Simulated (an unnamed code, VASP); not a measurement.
# Ge (Germanium): VASP beside the unnamed code

One calculation is typed for both programs; each brings its own data sets. How far apart do they land? The structure shown is the end of the unnamed-code relaxation below.

Calculated with the unnamed code; plane waves, with VASP 6.6.1 beside it; PBEsol.

### 1. The starting structure

The structure is cubic, space group Fd-3m (No. 227). Conventional cell: a = 5.599 Å, b = 5.599 Å, c = 5.599 Å, α = 90.00°, β = 90.00°, γ = 90.00°. Ge has 4 Ge at 2.42 Å nearest.

### 2. The unnamed code: relaxation, PBEsol

The unnamed code runs on its PAW soft_1 files.

This run makes the geometry at which the two programs are then compared.

Input file input.yaml:

```yaml
crystal:
  lattice:
    - [-0.0003805157, 2.7992289787, 2.7992289787]
    - [2.7992289787, -0.0003805157, 2.7992289787]
    - [2.7992289787, 2.7992289787, -0.0003805157]
  atoms:
    - { symbol: Ge, position: [0.4999637354, 0.4999637354, 0.4999637354] }
    - { symbol: Ge, position: [0.7500362646, 0.7500362646, 0.7500362646] }
kpoints:
  mp_grid: { grid: [12, 12, 12], shift: [0.5, 0.5, 0.5] }
hamiltonian:
  xc: pbesol
  pseudopotentials: { kind: paw, paw: { folder: soft_1 }, xc_functional: pbe }
scf:
  occupations: { method: gaussian, width: 0.015 }
output:
  forces: true
  stress: true
  eigenvalues: true
relax:
  adjacent_minimum: "off"
  f_tol: 0.001
  max_steps: 60
  cell: { stress_tol: 0.01, fix: [volume] }
```

On the command line:

```sh
> dft run input.yaml --threads 4 --pin off --max-ram 10240MiB --backend cpu --events-out ev --progress --plain --runs-dir out
```

Numbers of over 12 decimals in the logs are rounded to 6 here.

Output:

```text
Engine: dft, aarch64-unknown-linux-gnu
Pseudopotentials: kind: paw
Pseudopotential: Ge, paw, valence charge 14, recommended cutoff 420 eV (normal), soft_1/Ge.paw
Functional definition: PBEsol
  exchange = pbesol_x
  correlation = pbesol_c
Crystal: 2 atoms, lattice volume = 43.877 Å³
Basis set: ecut = 420 eV, 869 PW (Γ), exchange–correlation on 54×54×54 points (8 copies of the dense FFT grid, shifted against one another)
Bands: 18, of which v1, the nominal top of the filled ones, is band 14 counted from 1 (13 counted from 0)
Symmetry: 12 space group operations
Space group: R-3m (ITA 166), of the structure as read, at distance tolerance 3.5e-5 Å
k-points: 182 of 1728
Non-local potential: Ge, projectors of the file, l = 0: 2, l = 1: 2, l = 2: 3, l = 3: 1
PAW form: soft (Blöchl's): semilocal exchange-correlation on the pseudo side does not see the compensation charge
PAW frozen core: Ge, regenerated for the run's functional, and the local potential with it (the file was generated under x = pbe(κ = 0.804, μ = 0.219515), c = pbe(β = 0.066725))
PAW one-centre angular grid: Ge, 590 points (default); XC on 64 Gauss nodes
Initial density: superposition of atomic densities (chi_scale 0.1, normalization cell)
Initial wavefunctions: pseudopotential atomic-orbital guess
Functional: x = pbesol(κ = 0.804, μ = 0.123457), c = pbesol(β = 0.046)
SCF iter   1: F=—  HF=-8507.065907 eV  |F-HF|=—  |Δ(HF+E_count)|=         —  Δρ=3.67e-2  dr2=4.70e-1  ethr=3.10e-3  ⟨swp⟩=6.0  Hψ=15175  notcnv=0
preconditioner: auto → none  [insulator: Δε(μ)=0.365 eV  Ē_g=23.428 eV  σ=0.015 eV  W_gap=1.00  n_scr=14 (ndim 8)  ℏωp=29.7 eV  f_vac=0.000  D(μ)=0.00/eV (n_scr^D=0)  ε∞_Penn≈2.6]
SCF iter   2: F=—  HF=-8506.997534 eV  |F-HF|=—  |Δ(HF+E_count)|=   6.84e-2  Δρ=1.75e-2  dr2=8.77e-2  ethr=1.68e-3  ⟨swp⟩=2.0  Hψ=5395  notcnv=0
SCF iter   3: F=—  HF=-8506.990919 eV  |F-HF|=—  |Δ(HF+E_count)|=   6.62e-3  Δρ=1.85e-3  dr2=3.90e-4  ethr=3.13e-4  ⟨swp⟩=2.5  Hψ=4699  notcnv=0
SCF iter   4: F=—  HF=-8506.991114 eV  |F-HF|=—  |Δ(HF+E_count)|=   1.95e-4  Δρ=4.08e-4  dr2=5.41e-5  ethr=1.39e-6  ⟨swp⟩=2.0  Hψ=6121  notcnv=0
SCF iter   5: F=—  HF=-8506.990983 eV  |F-HF|=—  |Δ(HF+E_count)|=   1.31e-4  Δρ=6.09e-5  dr2=1.19e-6  ethr=1.93e-7  ⟨swp⟩=2.0  Hψ=5824  notcnv=0
SCF iter   6: F=—  HF=-8506.990982 eV  |F-HF|=—  |Δ(HF+E_count)|=   8.72e-7  Δρ=2.62e-5  dr2=1.64e-7  ethr=3.57e-10  ⟨swp⟩=5.2  Hψ=14842  notcnv=0
SCF iter   7: F=-8506.990982 eV  HF=-8506.990982 eV  |F-HF|=8.40e-10  |Δ(HF+E_count)|=   1.21e-7  Δρ=1.56e-6  dr2=5.91e-10  ethr=3.57e-10  ⟨swp⟩=4.0  Hψ=11581  notcnv=0
SCF 1 converged in 7 iterations: F = -8506.990982 eV  dr2 = 5.91e-10
  greatest PAW one-centre occupation: 0.998 electrons in one spin orbital (limit 2), on the Ge atom at site 1 (counted from 0), in its partial waves of l = 2
relax step   1: F+E_penalty+E_count = -8506.99098159 eV  Δ(F+E_penalty+E_count) = +0.000e0 eV  max|allowed force component| = 1.047e-3 eV/Å  Δτ_max = 0.0000 Å  P = +3.041 GPa  Ω = 43.877 Å³  fix = [volume]  reactions: volume +3.041 GPa  (7 SCF iters, dr2 threshold 1.00e-7 eV, accepted)
[...]
relax step   2: F+E_penalty+E_count = -8506.99098174 eV  Δ(F+E_penalty+E_count) = -1.471e-7 eV  max|allowed force component| = 1.305e-4 eV/Å  Δτ_max = 0.0001 Å  P = +3.041 GPa  Ω = 43.877 Å³  energy of the carried Pulay correction = -1.326e-18 eV  fix = [volume]  reactions: volume +3.041 GPa  (4 SCF iters, dr2 threshold 6.85e-11 eV, accepted)
[...]
relax step   3: F+E_penalty+E_count = -8506.99098195 eV  Δ(F+E_penalty+E_count) = -2.043e-7 eV  max|allowed force component| = 1.308e-4 eV/Å  Δτ_max = 0.0000 Å  P = +3.041 GPa  Ω = 43.877 Å³  fix = [volume]  reactions: volume +3.041 GPa  stress off target by 3.01e-3 GPa on what of the cell is left free  SCF on the basis re-selected at this cell (its energy is not comparable with the rows above)  (6 SCF iters)
basis re-selected at this cell: Δ(F+E_penalty+E_count) = -2.043e-7 eV, ΔP = -0.000 GPa vs the last step (what re-selecting the basis moved, of the pressure what is left beyond the Pulay correction that the steps carried, after the strain that the cell walked since its last selection, with what the two solves' SCF thresholds leave and, on support functions, any second-order correction that the steps lacked; it is no m [...]
SCF converged after 6 iterations
Free energy (F): -8506.990982 eV
Harris-Foulkes:  -8506.990982 eV  (|F-HF|=3.64e-12)
Internal energy: -8506.990982 eV  (E = F + TS)
E sigma→0 (E₀):  -8506.990982 eV
Fermi energy:    8.921498 eV
--- Per-component energies (eV) ---
  E_band       = -293.495147
  E_kinetic    = 186.780858
  E_local      = -4458.608325  (includes V_loc(G=0)·N_el)
  E_nonlocal   = 439.253837
  E_hartree    = 2127.010216
  E_xc         = -142.707416
  E_vxc        = -131.013352  (∫ρ·V_xc dr)
  E_paw        = -3945.113431  (= ΣΔE_a)
  E_vpaw       = -583.928670  (= ΣTr[D̂ρ^β])
  E_aug_tail   = 0.000028  (compensation charges beyond the density's cutoff)
  E_ewald      = -2715.442626
  E_core_change = 1.835876  (= ΣΔE_core)
  E_smearing   = -0.000000  (= −TS)
  E_closure    = 0.000000  (closes the sum)
  Σ components = -8506.990982   (vs F -8506.990982, Δ=0.00e0)
--- Forces (eV/Å), atoms counted from 1 ---
  atom   1  Ge    -0.00013078    -0.00013078    -0.00013078
  atom   2  Ge     0.00013078     0.00013078     0.00013078
  max |Σ_I F_I| component: 2.90e-18 eV/Å
--- Stress (GPa, compression-positive) ---
        3.040879      -0.001503      -0.001503
       -0.001503       3.040879      -0.001503
       -0.001503      -0.001503       3.040879
  P = ⅓ Tr σ = 3.0409 GPa (30.409 kbar)
--- Band table (eV; the first three rows and the last of 182) ---
  k-point 0: bands = [... 10 lower, -4.1833, 8.1782, 8.7830, 8.7830, 9.6075, 11.4339, 11.4339, 11.4602]
  k-point 1: bands = [... 10 lower, -4.0667, 6.9678, 8.2822, 8.7061, 10.1511, 11.5563, 11.6527, 12.2291]
  k-point 2: bands = [... 10 lower, -3.7792, 5.3496, 7.8270, 8.3723, 10.0342, 11.9894, 12.2657, 13.4240]
  k-point 181: bands = [... 10 lower, -1.9597, 1.0883, 6.5630, 7.2544, 9.7972, 12.4132, 12.8247, 16.2113]
--- Relaxed structure (2 steps of the walk, 2 accepted, 1 SCFs on fresh bases) ---
  F+E_penalty+E_count = -8506.99098195 eV   max|allowed force component| = 1.308e-4 eV/Å   (the final SCF, on the basis selected at the relaxed cell)
  cell:  # Å, volume = 43.8767 Å³
    - [-0.000196946, 2.799321, 2.799321]
    - [2.799321, -0.000196946, 2.799321]
    - [2.799321, 2.799321, -0.000196946]
  atoms:
    - { symbol: Ge, position: [0.499977, 0.499977, 0.499977] }
    - { symbol: Ge, position: [0.750023, 0.750023, 0.750023] }
```

Elapsed: 12 s, on 4 threads of Arm Neoverse N1, shared host; peak memory 0.43 GiB.

[end of part 1 of 5]

[Lines on the potential files, build, host, timing and source positions are cut from VASP's logs without a mark.]

[Logs are printed without paths, hosts, clocks, repeated set-up lines and the standing remarks that a program may print on its own settings, such as how far it seeks lower states.]

[Hosts, paths, dates, database ids (printed as entryN), source tags and the programs' standing remarks are cut or masked in the printed files.]

[VASP runs that did not converge can be left out without a line of their own.]
